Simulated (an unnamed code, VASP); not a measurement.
# InTe in two plane-wave programs

One calculation is typed for both programs; each brings its own data sets. How far apart do they land? The structure shown is the end of the unnamed-code relaxation below.

Method: plane waves, with VASP 6.6.1 beside it; PBE, in the unnamed code.

### Step 1. Starting point

The cell holds 4 atoms: 2 Te and 2 In. Its edges and angles: a = 6.152 Å, b = 6.152 Å, c = 30.374 Å, α = 90.0°, β = 90.0°, γ = 138.1°. Vacuum lies along c. The height across the vacuum is the one that the program set for its solve, not the one typed.

### Step 2. The unnamed code: relaxation, PBE

The unnamed code runs on its default PAW (the set named soft_2) files.

This run makes the geometry at which the two programs are then compared.

Input file input.yaml:

```yaml
crystal:
  lattice:
    - [6.60177011, 0.0, 0.0]
    - [-5.15930631, 4.11885019, 0.0]
    - [0.0, 0.0, 19.09573799]
  atoms:
    - { symbol: Te, position: [0.59210865, 0.40789135, 0.41392965] }
    - { symbol: Te, position: [0.1745285, 0.8254715, 0.58607035] }
    - { symbol: In, position: [0.0, 0.0, 0.4987979] }
    - { symbol: In, position: [0.76663715, 0.23336285, 0.5012021] }
  periodic: [true, true, false]
kpoints:
  mp_grid: { grid: [7, 7, 1] }
scf:
  occupations: { method: fermi_dirac, width: 0.05 }
hamiltonian:
  xc: pbe
  pseudopotentials: { kind: paw }
output:
  forces: true
  stress: true
relax:
  f_tol: 0.02
  max_steps: 50
  cell: {}
```

Command:

```sh
> dft run input.yaml --threads 4 --pin off --max-ram 8192MiB --backend cpu --events-out ev --progress --plain --runs-dir out
```

Numbers of over 12 decimals in the logs are rounded to 6 here.

Output:

```text
Warning: crystal.periodic: the lattice vector that does not repeat stood 0.000° off the slab's normal, 19.096 Å along it as the deck builds it. The run solves the slab on a vector along the normal, 30.374 Å long, with every atom where it was (on the deck's vector they left 15.81 Å outside them, and the widest stretch free of ions among them is 1.62 Å). A fractional position that the run reports is one of the run's ce [...]
crystal.periodic: the lattice vector that does not repeat stood 0.000° off the slab's normal, 19.096 Å along it as the deck builds it. The run solves the slab on a vector along the normal, 30.374 Å long, with every atom where it was (on the deck's vector they left 15.81 Å outside them, and the widest stretch free of ions among them is 1.62 Å). A fractional position that the run reports is one of the run's cell, which [...]
Engine: dft, x86_64-unknown-linux-gnu
Pseudopotentials: kind: paw
Pseudopotential: Te, paw, valence charge 16, recommended cutoff 420 eV (normal), Te.paw
Pseudopotential: In, paw, valence charge 13, recommended cutoff 420 eV (normal), In.paw
Functional definition: PBE
  parameter kappa = 0.804
  parameter beta = 0.066725
  exchange = pbe_x(kappa = kappa, mu = beta*pi^2/3)
  correlation = pbe_c(beta = beta)
Crystal: 4 atoms, lattice volume = 825.929 Å³
Basis set: ecut = 420 eV, 16091 PW (Γ), exchange–correlation on 90×90×432 points (8 copies of the dense FFT grid, shifted against one another)
Bands: 35, of which v1, the nominal top of the filled ones, is band 29 counted from 1 (28 counted from 0)
Symmetry: 4 space group operations
Space group: C2/m (ITA 12), of the structure as read, at distance tolerance 9.4e-5 Å
k-points: 16 of 49
Non-local potential: Te, projectors of the file, l = 0: 2, l = 1: 2, l = 2: 2, l = 3: 2
Non-local potential: In, projectors of the file, l = 0: 2, l = 1: 2, l = 2: 2, l = 3: 2
PAW form: soft (Blöchl's): semilocal exchange-correlation on the pseudo side does not see the compensation charge
PAW one-centre angular grid: Te, 590 points (default); XC on 64 Gauss nodes
PAW one-centre angular grid: In, 590 points (default); XC on 64 Gauss nodes
Initial density: superposition of atomic densities (neutral atoms: chi_scale 0, normalization atom), corrected by the library's trained network
Initial wavefunctions: pseudopotential atomic-orbital guess
Functional: x = pbe(κ = 0.804, μ = 0.219515), c = pbe(β = 0.066725)
SCF iter   1: F=—  HF=-25156.385841 eV  |F-HF|=—  |Δ(HF+E_count)|=         —  Δρ=6.15e-4  dr2=5.54e-3  ethr=1.77e-3  ⟨swp⟩=13.8  Hψ=3432  notcnv=0
[...]
SCF iter   4: F=—  HF=-25156.784004 eV  |F-HF|=—  |Δ(HF+E_count)|=   2.30e-4  Δρ=9.95e-5  dr2=1.87e-4  ethr=1.95e-6  ⟨swp⟩=2.6  Hψ=902  notcnv=0
SCF iter   5: F=—  HF=-25156.783985 eV  |F-HF|=—  |Δ(HF+E_count)|=   1.93e-5  Δρ=3.71e-5  dr2=1.40e-5  ethr=3.23e-7  ⟨swp⟩=3.8  Hψ=1066  notcnv=0
SCF iter   6: F=—  HF=-25156.783985 eV  |F-HF|=—  |Δ(HF+E_count)|=   4.71e-7  Δρ=1.18e-5  dr2=1.03e-6  ethr=2.41e-8  ⟨swp⟩=3.6  Hψ=1229  notcnv=0
SCF iter   7: F=-25156.783985 eV  HF=-25156.783985 eV  |F-HF|=8.86e-8  |Δ(HF+E_count)|=   4.81e-7  Δρ=3.79e-6  dr2=8.09e-8  ethr=6.90e-10  ⟨swp⟩=6.0  Hψ=2362  notcnv=0
SCF 3 converged in 7 iterations: F = -25156.783985 eV  dr2 = 8.09e-8
relax step   3: F+E_penalty+E_count = -25156.78398521 eV  Δ(F+E_penalty+E_count) = -1.317e-1 eV  max|allowed force component| = 9.388e-2 eV/Å  Δτ_max = 0.1614 Å  P = -0.239 N/m  Ω = 784.908 Å³  energy of the carried Pulay correction = +1.380e-3 eV  fix = [c, alpha, beta]  reactions: c -0.000 N/m; alpha -0.000, beta +0.000 N/m/rad  (7 SCF iters, dr2 threshold 4.00e-7 eV, accepted)
[...]
relax step   4: F+E_penalty+E_count = -25156.79259772 eV  Δ(F+E_penalty+E_count) = -8.613e-3 eV  max|allowed force component| = 2.786e-2 eV/Å  Δτ_max = 0.0253 Å  P = -0.038 N/m  Ω = 771.446 Å³  energy of the carried Pulay correction = +1.860e-3 eV  fix = [c, alpha, beta]  reactions: c -0.000 N/m; alpha +0.000, beta -0.000 N/m/rad  (6 SCF iters, dr2 threshold 4.00e-7 eV, accepted)
[...]
relax step   5: F+E_penalty+E_count = -25156.79360737 eV  Δ(F+E_penalty+E_count) = -1.010e-3 eV  max|allowed force component| = 1.000e-2 eV/Å  Δτ_max = 0.0158 Å  P = -0.017 N/m  Ω = 767.291 Å³  energy of the carried Pulay correction = +2.011e-3 eV  fix = [c, alpha, beta]  reactions: c +0.000 N/m; alpha +0.000, beta -0.000 N/m/rad  (5 SCF iters, dr2 threshold 4.85e-8 eV, accepted)
[...]
relax step   6: F+E_penalty+E_count = -25156.79202425 eV  Δ(F+E_penalty+E_count) = +1.583e-3 eV  max|allowed force component| = 9.713e-3 eV/Å  Δτ_max = 0.0000 Å  P = -0.022 N/m  Ω = 767.291 Å³  fix = [c, alpha, beta]  reactions: c -0.000 N/m; alpha +0.000, beta -0.000 N/m/rad  stress off target by 4.09e-2 N/m on what of the cell is left free  SCF on the basis re-selected at this cell (its energy is not comparable with the rows above)  (7 SCF iters)
basis re-selected at this cell: Δ(F+E_penalty+E_count) = +1.583e-3 eV, ΔP = -0.004 N/m vs the last step (what re-selecting the basis moved, of the pressure what is left beyond the Pulay correction that the steps carried, after the strain that the cell walked since its last selection, with what the two solves' SCF thresholds leave and, on support functions, any second-order correction that the steps lacked; it is no m [...]
SCF converged after 7 iterations
Free energy (F): -25156.792024 eV
Harris-Foulkes:  -25156.792024 eV  (|F-HF|=2.26e-9)
Internal energy: -25156.792023 eV  (E = F + TS)
E sigma→0 (E₀):  -25156.792024 eV
Entropy (-TS):   -0.000001 eV (-0.000 meV/atom)
Fermi energy:    -4.490508 eV
--- Per-component energies (eV) ---
  E_band       = -1375.159102
  E_kinetic    = 843.878796
  E_local      = -77116.526949  (includes V_loc(G=0)·N_el)
  E_nonlocal   = 113.633931
  E_hartree    = 38277.168465
  E_xc         = -677.491777
  E_vxc        = -404.320759  (∫ρ·V_xc dr)
  E_paw        = -17634.117059  (= ΣΔE_a)
  E_vpaw       = -1366.160603  (= ΣTr[D̂ρ^β])
  E_aug_tail   = -0.000312  (compensation charges beyond the density's cutoff)
  E_ewald      = 31036.662881
  E_smearing   = -0.000001  (= −TS)
  E_closure    = 0.000000  (closes the sum)
  Σ components = -25156.792024   (vs F -25156.792024, Δ=0.00e0)
--- Forces (eV/Å), atoms counted from 1 ---
  atom   1  Te    -0.00530885     0.00185921    -0.00793303
  atom   2  Te     0.00530885    -0.00185921     0.00793303
  atom   3  In    -0.00971256     0.00340144    -0.00703327
  atom   4  In     0.00971256    -0.00340144     0.00703327
  max |Σ_I F_I| component: 1.73e-18 eV/Å
--- 2D stress c σ (N/m, compression-positive) ---
       -0.006647      -0.011986      -0.000000
       -0.011986      -0.036675      -0.000000
       -0.000000      -0.000000      -0.000000
  P = ½ c Tr σ = -0.0217 N/m
--- Relaxed structure (5 steps of the walk, 5 accepted, 1 SCFs on fresh bases) ---
  F+E_penalty+E_count = -25156.79202425 eV   max|allowed force component| = 9.713e-3 eV/Å   (the final SCF, on the basis selected at the relaxed cell)
  cell:  # Å, volume = 767.2907 Å³
    - [6.149583, 0.175417, 0]
    - [-4.696477, 3.973819, 0]
    - [0, 0, 30.374307]
  atoms:
    - { symbol: Te, position: [0.596473, 0.403527, 0.252703] }
    - { symbol: Te, position: [0.170164, 0.829836, 0.375977] }
    - { symbol: In, position: [0.0029117, -0.0029117, 0.303555] }
    - { symbol: In, position: [0.763725, 0.236275, 0.325126] }
```

It took 27 s on 4 threads of Intel Xeon 6975P-C (Granite Rapids), shared host; peak memory 1.5 GiB.

The column dr2 measures how far the density is from self-consistency, as an energy; F and HF (Harris–Foulkes) agree once it is small.

### Step 3. VASP: single point, PBE

The same cell, functional, mesh and smearing now go to VASP, with its own data sets.

Lines of VASP's logs that name or quote its potential files are left out.

Input file INCAR:

```
SYSTEM = InTe
PREC = Accurate
ENCUT = 400
EDIFF = 1E-06
NELM = 120
ISMEAR = -1
SIGMA = 0.05
LREAL = .FALSE.
ALGO = Normal
GGA = PE
NBANDS = 25
LORBIT = 11
LWAVE = .FALSE.
LCHARG = .FALSE.
ISIF = 2
LDIPOL = .TRUE.
IDIPOL = 3
DIPOL = 0.5 0.5 0.314
LVHAR = .TRUE.
LASPH = .TRUE.
GGA_COMPAT = .FALSE.
EFERMI = MIDGAP
NELMDL = -8
KPAR = 2
```

Input file POSCAR:

```
InTe
1.0
    6.1495827009      0.1754173433      0.0000000000
   -4.6964772411      3.9738193420      0.0000000000
    0.0000000000      0.0000000000     30.3743074092
Te In
2 2
Direct
    0.5964732884      0.4035267116      0.2527032396
    0.1701638616      0.8298361384      0.3759773665
    0.0029116994      0.9970883006      0.3035548604
    0.7637254506      0.2362745494      0.3251257457
```

Input file KPOINTS:

```
Automatic mesh
0
Gamma
7 7 1
0 0 0
```

PAW data sets: Te and In_d (PBE family, release 64).

Command:

```sh
> mpirun -np 2 vasp_std
```

Output:

```text
[banner, memory and clock lines left out]
running    2 mpi-ranks, on    1 nodes
 distrk:  each k-point on    1 cores,    2 groups
 distr:  one band on    1 cores,    1 groups

 POSCAR found type information on POSCAR TeIn
 POSCAR found :  2 types and       4 ions
 LDA part: xc-table for (Slater+PW92), standard interpolation
 POSCAR, INCAR and KPOINTS ok, starting setup
 FFT: planning ... GRIDC
 FFT: planning ... GRID_SOFT
 FFT: planning ... GRID
 WAVECAR not read
 entering main loop
       N       E                     dE             d eps       ncg     rms          rms(c)
DAV:   1     0.227041984224E+03    0.22704E+03   -0.12239E+04  1064   0.863E+02
DAV:   2     0.859609285615E+01   -0.21845E+03   -0.21595E+03   947   0.256E+02
DAV:   3    -0.120993260434E+02   -0.20695E+02   -0.20624E+02  1005   0.940E+01
DAV:   4    -0.128094755776E+02   -0.71015E+00   -0.70955E+00  1130   0.213E+01
DAV:   5    -0.128270547242E+02   -0.17579E-01   -0.17579E-01  1240   0.295E+00
DAV:   6    -0.128276239906E+02   -0.56927E-03   -0.56926E-03  1279   0.435E-01
DAV:   7    -0.128276468220E+02   -0.22831E-04   -0.22831E-04  1248   0.798E-02
DAV:   8    -0.128276479078E+02   -0.10859E-05   -0.10858E-05  1063   0.155E-02    0.710E+00
DAV:   9    -0.126133266832E+02    0.21432E+00   -0.43331E-01  1111   0.767E+00    0.445E+00
DAV:  10    -0.125891563782E+02    0.24170E-01   -0.33658E-01  1270   0.392E+00    0.964E-01
DAV:  11    -0.125842299784E+02    0.49264E-02   -0.31625E-02  1109   0.193E+00    0.714E-01
DAV:  12    -0.125849872470E+02   -0.75727E-03   -0.45809E-03  1159   0.362E-01    0.226E-01
DAV:  13    -0.125853498315E+02   -0.36258E-03   -0.39711E-04  1102   0.111E-01    0.545E-02
DAV:  14    -0.125854775923E+02   -0.12776E-03   -0.27024E-04  1087   0.811E-02    0.396E-02
[...]
DAV:  18    -0.125858643152E+02   -0.83029E-04   -0.69751E-06   853   0.132E-02    0.202E-03
DAV:  19    -0.125858948932E+02   -0.30578E-04   -0.14569E-06   795   0.444E-03    0.129E-03
DAV:  20    -0.125859209731E+02   -0.26080E-04   -0.11313E-06   703   0.322E-03    0.100E-03
DAV:  21    -0.125859284860E+02   -0.75128E-05   -0.14835E-07   782   0.280E-03    0.104E-03
DAV:  22    -0.125859336418E+02   -0.51558E-05   -0.73976E-08   689   0.161E-03    0.400E-04
DAV:  23    -0.125859369904E+02   -0.33486E-05   -0.59714E-08   736   0.102E-03    0.215E-04
DAV:  24    -0.125859388932E+02   -0.19028E-05   -0.17391E-08   710   0.113E-03    0.219E-04
DAV:  25    -0.125859397574E+02   -0.86426E-06   -0.14430E-08   678   0.553E-04
   1 F= -.12585940E+02 E0= -.12585939E+02  d E =-.145040E-05
```

From OUTCAR (step 3):

```text
ion  position               nearest neighbor table
   1  0.596  0.404  0.253-   3 2.89   3 2.89   4 2.92
   2  0.170  0.830  0.376-   4 2.89   4 2.89   3 2.92
   3  0.003  0.997  0.304-   4 2.83   1 2.89   1 2.89   2 2.92   4 3.77   4 3.77
   4  0.764  0.236  0.325-   3 2.83   2 2.89   2 2.89   1 2.92   3 3.77   3 3.77

  LATTYP: Found a base centered orthorhombic cell.
 ALAT       =     4.3963258009
 B/A-ratio  =     2.6139892141
 C/A-ratio  =     6.9090210291

 Subroutine GETGRP returns: Found  4 space group operations
 (whereof  2 operations were pure point group operations)

The static configuration has the point symmetry C_1h.
 The point group associated with its full space group is C_2h.

 Found     16 irreducible k-points:

   k-points           NKPTS =     16   k-points in BZ     NKDIM =     16   number of bands    NBANDS=     25

   dimension x,y,z NGX =    40 NGY =   40 NGZ =  200
   dimension x,y,z NGXF=    80 NGYF=   80 NGZF=  400

   ENCUT  =  400.0 eV  29.40 Ry    5.42 a.u.  10.03 10.03 49.53*2*pi/ulx,y,z

   NELECT =      38.0000    total number of electrons

 k-points in reciprocal lattice and weights: Automatic mesh
   0.00000000  0.00000000  0.00000000       0.020
   0.14285714  0.00000000  0.00000000       0.082
   0.28571429 -0.00000000  0.00000000       0.082
   0.42857143  0.00000000  0.00000000       0.082
   0.14285714  0.14285714  0.00000000       0.041
   0.28571429  0.14285714  0.00000000       0.082
   0.42857143  0.14285714  0.00000000       0.082
  -0.42857143  0.14285714  0.00000000       0.082
  -0.28571429  0.14285714  0.00000000       0.082
[...]
0.42857143  0.42857143  0.00000000       0.041
  -0.42857143  0.42857143  0.00000000       0.041

 dipolmoment           0.000000      0.000000      0.000010 electrons x Angstroem

 average (electrostatic) potential at core
       1 -97.0581       2 -97.0581       3-104.3096       4-104.3096

 E-fermi :  -2.7335

 k-point     1 :       0.0000    0.0000    0.0000
  band No.  band energies     occupation
    ...
     15      -5.7093      2.00000
     16      -4.6978      2.00000
     17      -4.4331      2.00000
     18      -4.2860      2.00000
     19      -3.9896      2.00000
     20      -2.1145      0.00001
     21      -1.4457      0.00000
     22      -0.3002      0.00000
     23       0.3216      0.00000
     24       1.1771      0.00000
    ...

 k-point     2 :       0.1429    0.0000    0.0000
  band No.  band energies     occupation
    ...
     15      -5.5681      2.00000
     16      -5.1987      2.00000
     17      -4.5619      2.00000
     18      -4.3967      2.00000
     19      -4.2749      2.00000
     20      -1.7041      0.00000
     21      -1.0450      0.00000
     22      -0.3348      0.00000
     23       0.3180      0.00000
     24       1.1436      0.00000
    ...

 k-point     3 :       0.2857   -0.0000    0.0000
  band No.  band energies     occupation
    ...
     15      -5.7695      2.00000
     16      -5.2728      2.00000
     17      -4.9356      2.00000
     18      -4.5712      2.00000
     19      -4.4157      2.00000
     20      -1.5287      0.00000
     21      -1.0291      0.00000
     22      -0.1107      0.00000
     23       0.6916      0.00000
     24       0.9722      0.00000
    ...

  Total       -0.0135555     -0.0682336      0.0348173     -0.0218257     -0.0098461      0.0281143
  in kB       -0.0283052     -0.1424784      0.0727018     -0.0455742     -0.0205596      0.0587054
  external PRESSURE =      -0.0326939 kB  Pullay stress =       0.0000000 kB

  energy-cutoff  :      400.00
  volume of cell :      767.29
      direct lattice vectors                 reciprocal lattice vectors
     6.149582701  0.175417343  0.000000000     0.157309367  0.185916822  0.000000000
    -4.696477241  3.973819342  0.000000000    -0.006944148  0.243440097  0.000000000
     0.000000000  0.000000000 30.374307409     0.000000000  0.000000000  0.032922561

 POSITION                                       TOTAL-FORCE (eV/Angst)
 -----------------------------------------------------------------------------------
      1.77291      1.70817      7.67569        -0.004091      0.001433     -0.019448
     -2.85087      3.32747     11.42005         0.004091     -0.001433      0.019448
     -4.66490      3.96276      9.22027        -0.020536      0.007192     -0.004421
      3.58693      1.07288      9.87547         0.020536     -0.007192      0.004421
 -----------------------------------------------------------------------------------
    total drift:                                0.000174     -0.000060      0.000250

  FREE ENERGIE OF THE ION-ELECTRON SYSTEM (eV)
  ---------------------------------------------------
  free  energy   TOTEN  =       -12.5859397574 eV

  energy  without entropy=      -12.5859383070  energy(sigma->0) =      -12.58593903

 vacuum level on the upper side and lower side of the slab         1.761         1.761

 total charge
# of ion       s       p       d       tot
------------------------------------------
    1        1.380   1.988   0.018   3.386
    2        1.380   1.988   0.018   3.386
    3        0.886   0.601   9.866  11.353
    4        0.886   0.601   9.866  11.353
--------------------------------------------------
tot          4.532   5.179  19.767  29.478

[... 3 further parts left out ...]
```

### Step 4. Side by side

Known differences besides the potentials themselves: the unnamed code cuts the interaction across the vacuum, VASP repeats the sheet with a dipole correction (LDIPOL); the data sets hold 58 valence electrons in the unnamed code (on its default PAW (the set named soft_2) files) and 38 in VASP; the cutoff is 420 eV in the unnamed code and 400 eV in VASP. Total energies have different zeros and are not compared.

Both answers:

| quantity | unnamed code | VASP | difference |
| --- | --- | --- | --- |
| gap on the k mesh (eV) | 1.185 | 1.173 | +0.013 |

The largest component of a force difference here is 12 meV/Å. A gap on the mesh is an upper bound, since the band edges may lie between its points. Where the cell holds vacuum, a pressure given here is an average over it and none of the material.

### Step 5. Results

```yaml
difference_in_gap_on_the_k_mesh_single_point_pbe: 0.013 eV
r_m_s_force_difference_single_point_pbe: 6.7 meV/Å
```

In words: The r.m.s. force difference is 6.7 meV/Å (single point, PBE), within the 12 meV/Å picked in this series as the mark of a large difference. The data sets hold unlike numbers of valence electrons (58 in the unnamed code and 38 in VASP), so part of the differences may come from the potentials. How closely two codes agree says nothing of how well the functional describes the real material.

[Lines on the potential files, build, host, timing and source positions are cut from VASP's logs without a mark.]

[Logs are printed without paths, hosts, clocks, repeated set-up lines and the standing remarks that a program may print on its own settings, such as how far it seeks lower states.]

[Hosts, paths, dates, database ids (printed as entryN), source tags and the programs' standing remarks are cut or masked in the printed files.]

[VASP runs that did not converge can be left out without a line of their own.]
